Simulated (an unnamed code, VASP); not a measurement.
# BaTiO3 (Barioperovskite): VASP beside the unnamed code

Aim: how closely do two programs agree when they are given the same cell, functional and k mesh? The cell is taken from a series of runs on this material, whose earlier steps may have relaxed, scaled, displaced or heated it; both programs get it as it stands.

Method: plane waves, with VASP 6.6.1 beside it; LDA, in the unnamed code.

## Step 1: The starting structure

The structure is orthorhombic, space group Amm2 (No. 38). The conventional cell has a = 3.767 Å, b = 5.719 Å, c = 5.374 Å, α = 90.00°, β = 90.00°, γ = 90.00°. O has 2 Ti at 1.89 Å and 4 Ba at 2.64 to 2.86 Å nearest. O has 2 Ti at 1.90 to 2.03 Å and 4 Ba at 2.71 to 2.73 Å nearest. Nearest to Ti lie 6 O at 1.89 to 2.03 Å. Ba has 12 O at 2.64 to 2.86 Å nearest. Farther neighbours and most contacts between anions are not listed.

## Step 2: VASP: zone-centre phonons, LDA

Second derivatives magnify differences that forces hide, and they need a tight electronic threshold.

Lines of VASP's logs that name or quote its potential files are left out.

The input, INCAR:

```
SYSTEM = BaTiO3
PREC = Accurate
ENCUT = 600
EDIFF = 1E-08
NELM = 120
ISMEAR = 0
SIGMA = 0.01
LREAL = .FALSE.
ALGO = Normal
GGA = PW92
NBANDS = 26
LASPH = .TRUE.
LORBIT = 11
LWAVE = .FALSE.
LCHARG = .FALSE.
ISIF = 2
IBRION = 8
LEPSILON = .TRUE.
GGA_COMPAT = .FALSE.
EFERMI = MIDGAP
KPAR = 2
```

The input, POSCAR:

```
BaTiO3
1.0
    3.7672227792      0.0000000000      0.0000000000
    0.0000000000      2.8594862412      2.6870167727
    0.0000000000     -2.8594862412      2.6870167727
O Ti Ba
3 1 1
Direct
    0.0000000000      0.4930020717      0.4930020717
    0.5000000000      0.4983270665      0.9930798355
    0.5000000000      0.9930798355      0.4983270665
    0.5000000000      0.5099332983      0.5099332983
    0.0000000000      0.0025377280      0.0025377280
```

The input, KPOINTS:

```
Automatic mesh
0
Gamma
8 8 8
0 0 0
```

PAW data sets: O, Ti_sv and Ba_sv (LDA family, release 64).

The run is started by

```console
mpirun -np 2 vasp_std
```

Numbers of over 12 decimals in the logs are rounded to 6 here.

Log:

```text
[banner, memory and clock lines left out]
running    2 mpi-ranks, on    1 nodes
 distrk:  each k-point on    1 cores,    2 groups
 distr:  one band on    1 cores,    1 groups

 POSCAR found type information on POSCAR O TiBa
 POSCAR found :  3 types and       5 ions
|                                                                             |
|               ----> ADVICE to this user running VASP <----                  |
|                                                                             |
|     You enforced a specific xc type in the INCAR file but a different       |
|     [... a line on the potential file left out ...]
|     I HOPE YOU KNOW WHAT YOU ARE DOING!                                     |
|                                                                             |

 LDA part: xc-table for (Slater(with rela. corr.)+PW92), standard interpolation
 POSCAR, INCAR and KPOINTS ok, starting setup
 FFT: planning ... GRIDC
 FFT: planning ... GRID_SOFT
 FFT: planning ... GRID
 WAVECAR not read
 entering main loop
       N       E                     dE             d eps       ncg     rms          rms(c)
DAV:   1     0.480930668694E+03    0.48093E+03   -0.23293E+04  5460   0.189E+03
DAV:   2    -0.126266650323E+01   -0.48219E+03   -0.46527E+03  6180   0.495E+02
DAV:   3    -0.518068343228E+02   -0.50544E+02   -0.49427E+02  7672   0.151E+02
DAV:   4    -0.540983600173E+02   -0.22915E+01   -0.22881E+01  8168   0.290E+01
DAV:   5    -0.541519224875E+02   -0.53562E-01   -0.53550E-01  7434   0.366E+00    0.255E+01
DAV:   6    -0.440460387042E+02    0.10106E+02   -0.60148E+01  7774   0.761E+01    0.107E+01
DAV:   7    -0.439853287421E+02    0.60710E-01   -0.91636E+00  7222   0.235E+01    0.763E+00
DAV:   8    -0.438686063528E+02    0.11672E+00   -0.12279E+00  7048   0.110E+01    0.229E+00
DAV:   9    -0.438607641882E+02    0.78422E-02   -0.22828E-01  7242   0.384E+00    0.924E-01
DAV:  10    -0.438562573212E+02    0.45069E-02   -0.10454E-01  7254   0.248E+00    0.663E-01
DAV:  11    -0.438509261376E+02    0.53312E-02   -0.35280E-02  8106   0.135E+00    0.140E-01
DAV:  12    -0.438507128433E+02    0.21329E-03   -0.17696E-03  6344   0.415E-01    0.598E-02
DAV:  13    -0.438506646042E+02    0.48239E-04   -0.26611E-04  8236   0.125E-01    0.264E-02
DAV:  14    -0.438506654554E+02   -0.85125E-06   -0.52152E-05  7586   0.673E-02    0.703E-03
DAV:  15    -0.438506655687E+02   -0.11328E-06   -0.88534E-06  6614   0.220E-02    0.323E-03
DAV:  16    -0.438506654967E+02    0.72020E-07   -0.45295E-07  7084   0.497E-03    0.997E-04
DAV:  17    -0.438506654828E+02    0.13868E-07   -0.28918E-07  7278   0.602E-03    0.156E-03
DAV:  18    -0.438506654646E+02    0.18232E-07   -0.80151E-08  6556   0.309E-03    0.263E-04
DAV:  19    -0.438506654649E+02   -0.29058E-09   -0.34005E-09  3446   0.497E-04
   1 F= -.43850665E+02 E0= -.43850665E+02  d E =0.000000E+00
 Linear response reoptimize wavefunctions to high precision
DAV:   1    -0.438506654647E+02    0.23329E-09   -0.13872E-09  3476   0.271E-04
DAV:   2    -0.438506654647E+02   -0.70486E-10   -0.18487E-10  3284   0.115E-04
 Linear response G [H, r] |phi>, progress :
  Direction:   1
       N       E                     dE             d eps       ncg     rms
RMM:   1    -0.139495231234E+03   -0.13950E+03   -0.11212E+03  8306   0.654E+02
RMM:   2    -0.148585417292E+03   -0.90902E+01   -0.10610E+02 10041   0.574E+01
RMM:   3    -0.153020421516E+03   -0.44350E+01   -0.35591E+01 12643   0.187E+01
RMM:   4    -0.153887550666E+03   -0.86713E+00   -0.89306E+00 13494   0.830E+00
RMM:   5    -0.154117792114E+03   -0.23024E+00   -0.30754E+00 13717   0.434E+00
RMM:   6    -0.154232867441E+03   -0.11508E+00   -0.13985E+00 13766   0.246E+00
RMM:   7    -0.154281036490E+03   -0.48169E-01   -0.65004E-01 13870   0.152E+00
RMM:   8    -0.154295178432E+03   -0.14142E-01   -0.54456E-02 13835   0.949E-01
RMM:   9    -0.154312986191E+03   -0.17808E-01   -0.17706E-01 13764   0.628E-01
RMM:  10    -0.154320693043E+03   -0.77069E-02   -0.64189E-02 13546   0.437E-01
RMM:  11    -0.154328102169E+03   -0.74091E-02   -0.96916E-02 13317   0.304E-01
RMM:  12    -0.154330945777E+03   -0.28436E-02   -0.30328E-02 13158   0.217E-01
RMM:  13    -0.154333514453E+03   -0.25687E-02   -0.13873E-02 12980   0.157E-01
RMM:  14    -0.154334797231E+03   -0.12828E-02   -0.18775E-02 12785   0.118E-01
RMM:  15    -0.154335882330E+03   -0.10851E-02    0.61941E-04 12645   0.907E-02
RMM:  16    -0.154336479463E+03   -0.59713E-03    0.70904E-03 12529   0.707E-02
RMM:  17    -0.154336918135E+03   -0.43867E-03   -0.78997E-03 12428   0.561E-02
RMM:  18    -0.154337170019E+03   -0.25188E-03   -0.54949E-03 12298   0.453E-02
RMM:  19    -0.154337386997E+03   -0.21698E-03   -0.39688E-03 12155   0.376E-02
RMM:  20    -0.154337514233E+03   -0.12724E-03   -0.16836E-03 12032   0.319E-02
[...]
RMM:   9    -0.738370321651E+00   -0.39259E-04   -0.28677E-05 21246   0.128E-02    0.535E-04
RMM:  10    -0.738382670493E+00   -0.12349E-04   -0.12528E-05 22167   0.810E-03    0.340E-04
RMM:  11    -0.738387421268E+00   -0.47508E-05   -0.11167E-05 21536   0.547E-03    0.362E-04
RMM:  12    -0.738378217797E+00    0.92035E-05   -0.10788E-05 21206   0.394E-03    0.192E-04
RMM:  13    -0.738379988437E+00   -0.17706E-05   -0.79177E-06 22012   0.293E-03    0.131E-04
[...]
RMM:  10    -0.760444485920E+00   -0.18810E-05   -0.18317E-05 13697   0.821E-03    0.282E-04
RMM:  11    -0.760445778620E+00   -0.12927E-05   -0.21077E-05 13595   0.546E-03    0.163E-04
RMM:  12    -0.760445866187E+00   -0.87567E-07   -0.18088E-05 13519   0.389E-03    0.665E-05
RMM:  13    -0.760445227622E+00    0.63857E-06   -0.14530E-05 14008   0.283E-03    0.884E-05
RMM:  14    -0.760445078972E+00    0.14865E-06   -0.10663E-05 13607   0.217E-03    0.203E-04
RMM:  15    -0.760445286390E+00   -0.20742E-06   -0.84839E-06 13571   0.171E-03    0.212E-04
RMM:  16    -0.760445427673E+00   -0.14128E-06   -0.67988E-06 13384   0.139E-03    0.203E-04
RMM:  17    -0.760445473660E+00   -0.45987E-07   -0.54570E-06 13644   0.116E-03    0.200E-04
 first order change of Fermi-energy   0.19266E+01
 force on displaced ion       4 direction 3 :   0.000   0.000  -6.363
 Born effective charge ion    4 direction 3 :   0.000   0.000   6.423
 Linear response progress:
  Degree of freedom:  10/ 12
       N       E                     dE             d eps       ncg     rms          rms(c)
RMM:   1    -0.188269615588E+00   -0.18827E+00    0.12795E-01 16991   0.192E+00
RMM:   2    -0.191434234167E+00   -0.31646E-02   -0.36192E-02 16293   0.517E-01    0.723E-02
RMM:   3    -0.191921464671E+00   -0.48723E-03   -0.72198E-03 17269   0.221E-01    0.563E-02
RMM:   4    -0.192042891008E+00   -0.12143E-03   -0.11076E-03 17269   0.102E-01    0.224E-02
RMM:   5    -0.192215611191E+00   -0.17272E-03   -0.26512E-04 18733   0.446E-02    0.894E-03
RMM:   6    -0.192268033038E+00   -0.52422E-04   -0.58280E-05 19403   0.207E-02    0.393E-03
RMM:   7    -0.192298597627E+00   -0.30565E-04   -0.29097E-05 18751   0.118E-02    0.627E-04
RMM:   8    -0.192293855565E+00    0.47421E-05   -0.21085E-05 19231   0.704E-03    0.844E-04
RMM:   9    -0.192295993350E+00   -0.21378E-05   -0.21074E-05 19224   0.462E-03    0.557E-04
RMM:  10    -0.192297187032E+00   -0.11937E-05   -0.72082E-06 19091   0.303E-03    0.299E-04
RMM:  11    -0.192297352281E+00   -0.16525E-06   -0.40288E-06 18594   0.218E-03    0.323E-04
RMM:  12    -0.192298420263E+00   -0.10680E-05   -0.43531E-06 18244   0.165E-03    0.103E-04
RMM:  13    -0.192298957233E+00   -0.53697E-06   -0.43770E-06 19038   0.128E-03    0.312E-05
RMM:  14    -0.192298938617E+00    0.18616E-07   -0.27131E-06 19269   0.101E-03    0.696E-05
RMM:  15    -0.192299329911E+00   -0.39129E-06   -0.30853E-06 17989   0.866E-04    0.147E-05
RMM:  16    -0.192299429032E+00   -0.99121E-07   -0.16598E-06 19490   0.715E-04    0.785E-06
RMM:  17    -0.192299424002E+00    0.50305E-08   -0.16366E-06 19251   0.622E-04    0.256E-05
RMM:  18    -0.192299365453E+00    0.58549E-07   -0.20143E-06 18302   0.557E-04    0.590E-05
RMM:  19    -0.192299403473E+00   -0.38021E-07   -0.11866E-06 18588   0.502E-04    0.624E-05
RMM:  20    -0.192299414904E+00   -0.11431E-07   -0.16839E-06 18623   0.462E-04    0.677E-05
RMM:  21    -0.192299429610E+00   -0.14705E-07   -0.75202E-07 18352   0.430E-04    0.728E-05
RMM:  22    -0.192299435099E+00   -0.54893E-08   -0.11288E-06 17890   0.404E-04    0.765E-05
RMM:  23    -0.192299473291E+00   -0.38192E-07   -0.66556E-07 18268   0.385E-04    0.709E-05
 first order change of Fermi-energy  -0.47045E-03
 force on displaced ion       5 direction 1 :  -9.434   0.000  -0.000
 Born effective charge ion    5 direction 1 :   2.805   0.000   0.000
 Linear response progress:
  Degree of freedom:  11/ 12
       N       E                     dE             d eps       ncg     rms          rms(c)
RMM:   1    -0.193555686744E+00   -0.19356E+00    0.11028E-01 19501   0.188E+00
RMM:   2    -0.196299631900E+00   -0.27439E-02   -0.36808E-02 18897   0.516E-01    0.728E-02
RMM:   3    -0.196834646881E+00   -0.53501E-03   -0.68830E-03 20116   0.218E-01    0.573E-02
RMM:   4    -0.197044639602E+00   -0.20999E-03   -0.10799E-03 19822   0.104E-01    0.195E-02
RMM:   5    -0.197185803939E+00   -0.14116E-03   -0.28439E-04 21711   0.444E-02    0.103E-02
RMM:   6    -0.197245157276E+00   -0.59353E-04   -0.61434E-05 21810   0.227E-02    0.417E-03
RMM:   7    -0.197283665601E+00   -0.38508E-04   -0.30030E-05 21757   0.131E-02    0.124E-03
RMM:   8    -0.197265592685E+00    0.18073E-04   -0.10254E-05 21625   0.847E-03    0.160E-03
RMM:   9    -0.197271241289E+00   -0.56486E-05   -0.16068E-05 22221   0.549E-03    0.859E-04
RMM:  10    -0.197271937946E+00   -0.69666E-06   -0.36474E-06 22905   0.342E-03    0.878E-04
RMM:  11    -0.197272283726E+00   -0.34578E-06   -0.39742E-06 21781   0.240E-03    0.869E-04
RMM:  12    -0.197272547525E+00   -0.26380E-06   -0.11445E-06 22865   0.167E-03    0.895E-04
 first order change of Fermi-energy   0.76680E-04
 force on displaced ion       5 direction 2 :   0.000  -7.066  -0.001
 Born effective charge ion    5 direction 2 :   0.000   2.781   0.000
 Linear response progress:
  Degree of freedom:  12/ 12
       N       E                     dE             d eps       ncg     rms          rms(c)
RMM:   1    -0.195027747899E+00   -0.19503E+00    0.13600E-01 11875   0.204E+00
RMM:   2    -0.196908489715E+00   -0.18807E-02   -0.40153E-02 11483   0.560E-01    0.766E-02
RMM:   3    -0.197416591169E+00   -0.50810E-03   -0.74283E-03 12193   0.236E-01    0.592E-02
RMM:   4    -0.197497559815E+00   -0.80969E-04   -0.11311E-03 11949   0.111E-01    0.307E-02
RMM:   5    -0.197636517225E+00   -0.13896E-03   -0.27674E-04 12013   0.608E-02    0.138E-02
RMM:   6    -0.197684122507E+00   -0.47605E-04   -0.75336E-05 12439   0.311E-02    0.666E-03
RMM:   7    -0.197726133618E+00   -0.42011E-04   -0.37156E-05 13312   0.173E-02    0.178E-03
RMM:   8    -0.197734679874E+00   -0.85463E-05   -0.14426E-05 13660   0.997E-03    0.777E-04
RMM:   9    -0.197734303765E+00    0.37611E-06   -0.19323E-05 13730   0.644E-03    0.541E-04
RMM:  10    -0.197737927106E+00   -0.36233E-05   -0.83681E-06 13488   0.419E-03    0.246E-04
RMM:  11    -0.197736390724E+00    0.15364E-05   -0.41745E-06 13566   0.289E-03    0.111E-04
RMM:  12    -0.197736995186E+00   -0.60446E-06   -0.13103E-06 13878   0.206E-03    0.920E-05
RMM:  13    -0.197737948313E+00   -0.95313E-06   -0.18999E-06 13149   0.159E-03    0.104E-04
RMM:  14    -0.197737494938E+00    0.45338E-06   -0.13532E-06 13185   0.128E-03    0.108E-04
 first order change of Fermi-energy   0.52778E-01
 force on displaced ion       5 direction 3 :   0.000   0.000 -12.122
 Born effective charge ion    5 direction 3 :   0.000   0.000   2.857
 Born effective charges drift removed
 Linear response finished
```

(Continued in part 2 of 3.)

[Lines on the potential files, build, host, timing and source positions are cut from VASP's logs without a mark.]

[Logs are printed without paths, hosts, clocks, repeated set-up lines and the standing remarks that a program may print on its own settings, such as how far it seeks lower states.]

[Hosts, paths, dates, database ids (printed as entryN), source tags and the programs' standing remarks are cut or masked in the printed files.]

[VASP runs that did not converge can be left out without a line of their own.]
